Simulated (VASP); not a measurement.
# CuAgSO (R3m) in VASP: notebook

Runs on CuAgSO. Level: PBEsol. Tasks: single point, relaxation of cell and atoms.

All numbers are computed with VASP 6.6.1; they aren't measurements. Logs are shortened: lines on timing, memory, paths and dates and some standing lists are left out, and cuts for length are marked.

## 1. The cell of the first run

The structure is trigonal, space group R3m (No. 160). Conventional cell: a = 3.127 Å, b = 3.127 Å, c = 20.087 Å, α = 90.00°, β = 90.00°, γ = 120.00°. Within 2.7 Å of Ag (site symmetry 3m) lie 1 O at 2.05 Å and 1 S at 2.32 Å. Within 2.7 Å of Cu (site symmetry 3m) lie 3 O at 2.02 Å and 3 S at 2.29 Å. S (site symmetry 3m) has 3 Cu at 2.29 Å and 1 Ag at 2.32 Å and 3 O at 2.94 Å within 3.0 Å. Within 2.7 Å of O (site symmetry 3m) lie 3 Cu at 2.02 Å and 1 Ag at 2.05 Å.

## 2. Single point, PBEsol

Input file INCAR:

```
SYSTEM = CuAgSO
PREC = Accurate
ENCUT = 520
EDIFF = 1E-7
ISMEAR = -1
SIGMA = 0.05
LREAL = .FALSE.
LASPH = .TRUE.
NELM = 80
ALGO = Normal
ISIF = 2
LWAVE = .FALSE.
LCHARG = .FALSE.
GGA = PS
NBANDS = 25
```

Input file KPOINTS:

```
Automatic mesh
0
G
  8 8 8
  0 0 0
```

Input file POSCAR:

```
CuAgSO
1.0
    1.5636790325      0.9027905120      6.6955158644
   -1.5636790325      0.9027905120      6.6955158644
    0.0000000000     -1.8055810190      6.6955158650
Ag Cu S O
1 1 1 1
Direct
    0.0080912125      0.0080912125      0.0080912125
    0.4890475838      0.4890475838      0.4890475838
    0.8926207777      0.8926207777      0.8926207777
    0.1102404261      0.1102404261      0.1102404261
```

Potentials or basis: VASP PAW PBE potentials, release 64 (Ag, Cu, S, O).

Launch:

```bash
> cat potpaw_PBE.64/Ag/POTCAR potpaw_PBE.64/Cu/POTCAR potpaw_PBE.64/S/POTCAR potpaw_PBE.64/O/POTCAR > POTCAR
> mpirun -np 1 vasp_std > vasp.out
```

OUTCAR:

```text
SYSTEM = CuAgSO
   PREC = Accurate
   ENCUT = 520
   EDIFF = 1E-7
   ISMEAR = -1
   LREAL = .FALSE.
   LASPH = .TRUE.
   NELM = 80
   ISIF = 2
   GGA = PS

 ion  position               nearest neighbor table
   1  0.008  0.008  0.008-   4 2.05   3 2.32
   2  0.489  0.489  0.489-   4 2.02   4 2.02   4 2.02   3 2.29   3 2.29   3 2.29
   3  0.893  0.893  0.893-   2 2.29   2 2.29   2 2.29   1 2.32
   4  0.110  0.110  0.110-   2 2.02   2 2.02   2 2.02   1 2.05

  LATTYP: Found a trigonal (rhomboedric) cell.
 ALAT       =     6.9346993818
 COS(alpha) =     0.8983119445

  Lattice vectors:

 A1 = (   1.5636790325,   0.9027905120,   6.6955158644)
 A2 = (  -1.5636790325,   0.9027905120,   6.6955158644)
 A3 = (   0.0000000000,  -1.8055810190,   6.6955158650)

Analysis of symmetry for initial positions (statically):
=====================================================================
 Subroutine PRICEL returns:
 Original cell was already a primitive cell.

 Routine SETGRP: Setting up the symmetry group for a
 trigonal (rhombohedral) supercell.

 Subroutine GETGRP returns: Found  6 space group operations
 (whereof  6 operations were pure point group operations)
 out of a pool of 12 trial point group operations.

The static configuration has the point symmetry C_3v.

Analysis of symmetry for dynamics (positions and initial velocities):
=====================================================================
 Subroutine PRICEL returns:
 Original cell was already a primitive cell.

 Routine SETGRP: Setting up the symmetry group for a
 trigonal (rhombohedral) supercell.

 Subroutine GETGRP returns: Found  6 space group operations
 (whereof  6 operations were pure point group operations)
 out of a pool of 12 trial point group operations.

The dynamic configuration has the point symmetry C_3v.

 Subroutine INISYM returns: Found  6 space group operations
 (whereof  6 operations are pure point group operations),
 and found     1 'primitive' translations

----------------------------------------------------------------------------------------

                                     Primitive cell

  volume of cell :      56.7113

  direct lattice vectors                    reciprocal lattice vectors
     1.563679033  0.902790512  6.695515864     0.319758716  0.184612781  0.049784563
    -1.563679033  0.902790512  6.695515864    -0.319758716  0.184612781  0.049784563
     0.000000000 -1.805581019  6.695515865     0.000000000 -0.369225562  0.049784563

  length of vectors
     6.934699382  6.934699382  6.934699382     0.372566797  0.372566797  0.372566797

  position of ions in fractional coordinates (direct lattice)
     0.008091212  0.008091212  0.008091212
     0.489047584  0.489047584  0.489047584
     0.892620778  0.892620778  0.892620778
     0.110240426  0.110240426  0.110240426

  ion indices of the primitive-cell ions
   primitive index   ion index
                 1           1
                 2           2
                 3           3
                 4           4

----------------------------------------------------------------------------------------

 KPOINTS: Automatic mesh

Automatic generation of k-mesh.
 Grid dimensions read from file:
 generate k-points for:    8    8    8

 Generating k-lattice:

  Cartesian coordinates                     Fractional coordinates (reciprocal lattice)
     0.039969840  0.023076598  0.006223070     0.125000000  0.000000000 -0.000000000
    -0.039969840  0.023076598  0.006223070     0.000000000  0.125000000 -0.000000000
     0.000000000 -0.046153195  0.006223070     0.000000000  0.000000000  0.125000000

  Length of vectors
     0.046570850  0.046570850  0.046570850

  Shift w.r.t. Gamma in fractional coordinates (k-lattice)
     0.000000000  0.000000000  0.000000000

 Subroutine IBZKPT returns following result:
 ===========================================

 Found     65 irreducible k-points:

 Following reciprocal coordinates:
            Coordinates               Weight
  0.000000  0.000000  0.000000      1.000000
  0.125000  0.000000 -0.000000      6.000000
  0.250000  0.000000 -0.000000      6.000000
  0.375000  0.000000 -0.000000      6.000000
  0.500000  0.000000 -0.000000      3.000000
  0.125000  0.125000 -0.000000      6.000000
[... 16 lines left out ...]
  0.250000  0.125000  0.125000      6.000000
  0.375000  0.125000  0.125000      6.000000
 [... further k-points ...]
   k-points           NKPTS =     65   k-points in BZ     NKDIM =     65   number of bands    NBANDS=     25
   number of dos      NEDOS =    301   number of ions     NIONS =      4
   total plane-waves  NPLWV = 157464
   dimension x,y,z NGX =    54 NGY =   54 NGZ =   54
   dimension x,y,z NGXF=   108 NGYF=  108 NGZF=  108
   ions per type =               1   1   1   1
   NGX,Y,Z   is equivalent  to a cutoff of  12.95, 12.95, 12.95 a.u.
   NGXF,Y,Z  is equivalent  to a cutoff of  25.89, 25.89, 25.89 a.u.
 SYSTEM =  CuAgSO
   PREC   = accura    normal or accurate (medium, high low for compatibility)
   ISTART =      0    job   : 0-new  1-cont  2-samecut
   ICHARG =      2    charge: 1-file 2-atom 10-const
   ISPIN  =      1    spin polarized calculation?
   LNONCOLLINEAR =      F non collinear calculations
   LSORBIT =      F    spin-orbit coupling
   LASPH  =      T    aspherical Exc in radial PAW
   ENCUT  =  520.0 eV  38.22 Ry    6.18 a.u.  12.89 12.89 12.89*2*pi/ulx,y,z
   NELM   =     80;   NELMIN=  2; NELMDL= -5     # of ELM steps
   EDIFF  = 0.1E-06   stopping-criterion for ELM
   LREAL  =      F    real-space projection
   EDIFFG = 0.1E-05   stopping-criterion for IOM
   NSW    =      0    number of steps for IOM
   IBRION =     -1    ionic relax: 0-MD 1-quasi-New 2-CG
   NFREE  =      0    steps in history (QN), initial steepest desc. (CG)
   ISIF   =      2    stress and relaxation
   ISYM   =      2    0-nonsym 1-usesym 2-fastsym
   POTIM  = 0.5000    time-step for ionic-motion
   TEBEG  =    0.0;   TEEND  =   0.0 temperature during run
   PSTRESS=    0.0 pullay stress
   NELECT =      34.0000    total number of electrons
   NUPDOWN=      -1.0000    fix difference up-down
   EMIN   =  10.00;   EMAX   =-10.00  energy-range for DOS
   EFERMI =   0.00;   METHOD = LEGACY
   ISMEAR =    -1;   SIGMA  =   0.05  broadening in eV -4-tet -1-fermi 0-gaus
   EFERMI_NEDOS =   21; number of points for ismear=-14 and -15
   IALGO  =     38    algorithm
   IMIX   =      4    mixing-type and parameters
     AMIX     =   0.40;   BMIX     =  1.00
     AMIX_MAG =   1.60;   BMIX_MAG =  1.00
  volume/ion in A,a.u.               =      14.18        95.68
  Fermi-wavevector in a.u.,A,eV,Ry     =   1.380420  2.608615 25.926701  1.905559
  Thomas-Fermi vector in A             =   2.505299
   LORBIT       =      0    0 simple, 1 ext, 2 COOP (PROOUT), +10 PAW based schemes
   GGA     = PS    functional components
   LHFCALC =     F    Hartree Fock is set to
   AEXX    =    0.0000 exact exchange contribution
   IVDW    =     0    specifies the selected vdW correction
   LEPSILON=     F    determine dielectric tensor
   LRPA    =     F    only Hartree local field effects (RPA)
 non-spin polarized calculation
  energy-cutoff  :      520.00
  volume of cell :       56.71
 maximum number of plane-waves:      1544
 NGX is ok and might be reduce to    54
   NGX = 25   NGY = 25   NGZ = 25

 number of electron      33.9999993 magnetization

 Free energy of the ion-electron system (eV)
  ---------------------------------------------------
  ext. energy  EPLUGINS =         0.00000000
  ---------------------------------------------------
  free energy    TOTEN  =       -17.85003414 eV

  energy without entropy =      -17.83013009  energy(sigma->0) =      -17.84008212

 E-fermi :   6.0309     XC(G=0): -11.4826

 val. band max:        5.9905085519   @ k =  -0.2500   0.2500   0.2500
 cond. band min:       6.0320901436   @ k =  -0.3750   0.1250   0.0000
 fundamental gap:      0.0415815917
 Fermi energy:         6.0309421586

 k-point     1 :       0.0000    0.0000    0.0000
  band No.  band energies     occupation
      1     -12.3457      2.00000
      2      -8.5710      2.00000
      3      -1.5821      2.00000
      4       0.8403      2.00000
      5       1.0414      2.00000
      6       1.0414      2.00000
[... 17 lines left out ...]
     24      16.0779      0.00000
     25      19.2435      0.00000

 k-point     2 :       0.1250    0.0000   -0.0000
  band No.  band energies     occupation
      1     -12.2570      2.00000
      2      -8.3986      2.00000
      3      -1.4269      2.00000
      4       0.7584      2.00000
      5       1.0736      2.00000
      6       1.0878      2.00000
[... 17 lines left out ...]
     24      16.7813      0.00000
     25      17.2447      0.00000

 k-point     3 :       0.2500    0.0000   -0.0000
  band No.  band energies     occupation
      1     -12.0396      2.00000
      2      -7.9150      2.00000
      3      -1.0440      2.00000
      4       0.2714      2.00000
      5       1.1933      2.00000
      6       1.3010      2.00000
[... 17 lines left out ...]
     24      17.1606      0.00000
     25      17.5300      0.00000

 k-point     4 :       0.3750    0.0000   -0.0000
  band No.  band energies     occupation
      1     -11.8175      2.00000
      2      -7.2827      2.00000
      3      -0.7059      2.00000
      4      -0.2817      2.00000
      5       0.5556      2.00000
      6       1.1971      2.00000
[... 17 lines left out ...]
     24      16.9245      0.00000
     25      17.2909      0.00000
[... 477 lines left out ...]
 k-point    22 :       0.1250    0.1250    0.1250
  band No.  band energies     occupation
      1     -12.3416      2.00000
      2      -8.5898      2.00000
      3      -1.4675      2.00000
      4       0.8349      2.00000
      5       1.0534      2.00000
      6       1.0534      2.00000
[... 17 lines left out ...]
     24      16.0856      0.00000
     25      19.2299      0.00000

 k-point    23 :       0.2500    0.1250    0.1250
  band No.  band energies     occupation
      1     -12.2511      2.00000
      2      -8.4267      2.00000
      3      -1.2437      2.00000
      4       0.7505      2.00000
      5       1.0605      2.00000
      6       1.1157      2.00000
[... 17 lines left out ...]
     24      16.8032      0.00000
     25      17.3184      0.00000

 k-point    24 :       0.3750    0.1250    0.1250
  band No.  band energies     occupation
      1     -12.0340      2.00000
      2      -7.9450      2.00000
      3      -0.8157      2.00000
      4       0.3050      2.00000
      5       1.2420      2.00000
      6       1.2505      2.00000
[... 17 lines left out ...]
     24      16.9725      0.00000
     25      17.5989      0.00000

 [... further k-points ...]
[... 5 lines left out ...]
  --------------------------------------------------------------------------------------
  -------------------------------------------------------------------------------------
  Total        0.0784619      0.0784619      0.0129784      0.0000000     -0.0000000      0.0000000
  in kB        2.2166635      2.2166635      0.3666579      0.0000000     -0.0000000      0.0000000
  external PRESSURE =       1.5999950 kB  Pullay stress =       0.0000000 kB

 VOLUME and BASIS-vectors are now :
 -----------------------------------------------------------------------------
  energy-cutoff  :      520.00
  volume of cell :       56.71
      direct lattice vectors                 reciprocal lattice vectors
     1.563679033  0.902790512  6.695515864     0.319758716  0.184612781  0.049784563
    -1.563679033  0.902790512  6.695515864    -0.319758716  0.184612781  0.049784563
     0.000000000 -1.805581019  6.695515865     0.000000000 -0.369225562  0.049784563

 POSITION                                       TOTAL-FORCE (eV/Angst)
 -----------------------------------------------------------------------------------
      0.00000      0.00000      0.16252         0.000000      0.000000      0.014258
      0.00000      0.00000      9.82328         0.000000     -0.000000     -0.024883
      0.00000      0.00000     17.92967         0.000000      0.000000      0.055848
      0.00000      0.00000      2.21435         0.000000     -0.000000     -0.045223
 -----------------------------------------------------------------------------------
    total drift:                                0.000000      0.000000     -0.000285

  FREE ENERGIE OF THE ION-ELECTRON SYSTEM (eV)
  ---------------------------------------------------
  free  energy   TOTEN  =       -17.8500341401 eV

  energy  without entropy=      -17.8301300905  energy(sigma->0) =      -17.84008212
```

It took 3.8 min on 1 thread of Intel Xeon 6975P-C (Granite Rapids), shared host; peak memory 0.46 GiB.

What came out:

- Free energy: -17.8500 eV
- Pressure: 0.2 GPa
- Largest force: 0.056 eV/Å
- Band gap on the k mesh: zero (band 17 reaches 7.28 eV, above the bottom of band 18 at 5.87 eV)

Forces in eV/Å, atoms in the order of the input:
```
Ag   0.000  0.000  0.014
Cu   0.000  0.000 -0.025
S    0.000  0.000  0.056
O    0.000  0.000 -0.045
```

Levels at points of the mesh, in eV from the Fermi level:
```
           k point  band 13  band 14  band 15  band 16  band 17  band 18  band 19  band 20  band 21  band 22
(0.00, 0.00, 0.00)    -3.04    -2.18    -0.97    -0.97     1.16     1.27     1.27     6.40     8.02     8.47
(0.50, 0.00, 0.00)    -2.73    -2.44    -2.03    -1.10    -0.33     0.43     1.91     5.25     5.86     7.59
(0.50, 0.50, 0.00)    -2.91    -2.52    -2.42    -1.87     0.16     0.75     2.23     5.54     6.28     7.13
(0.50, 0.50, 0.50)    -3.04    -2.23    -0.69    -0.69     1.09     1.09     3.02     4.19     7.79    10.10
```

Caveat: the PAW data sets were made with another functional, which shifts forces and pressure a little; semilocal functionals often make such compounds metallic where correlation or magnetic order opens a gap, which also shifts bond lengths. With open d or f shells a metallic result of PBEsol can be an artefact of self-interaction; +U or a hybrid may open a gap.

[end of part 1 of 2]
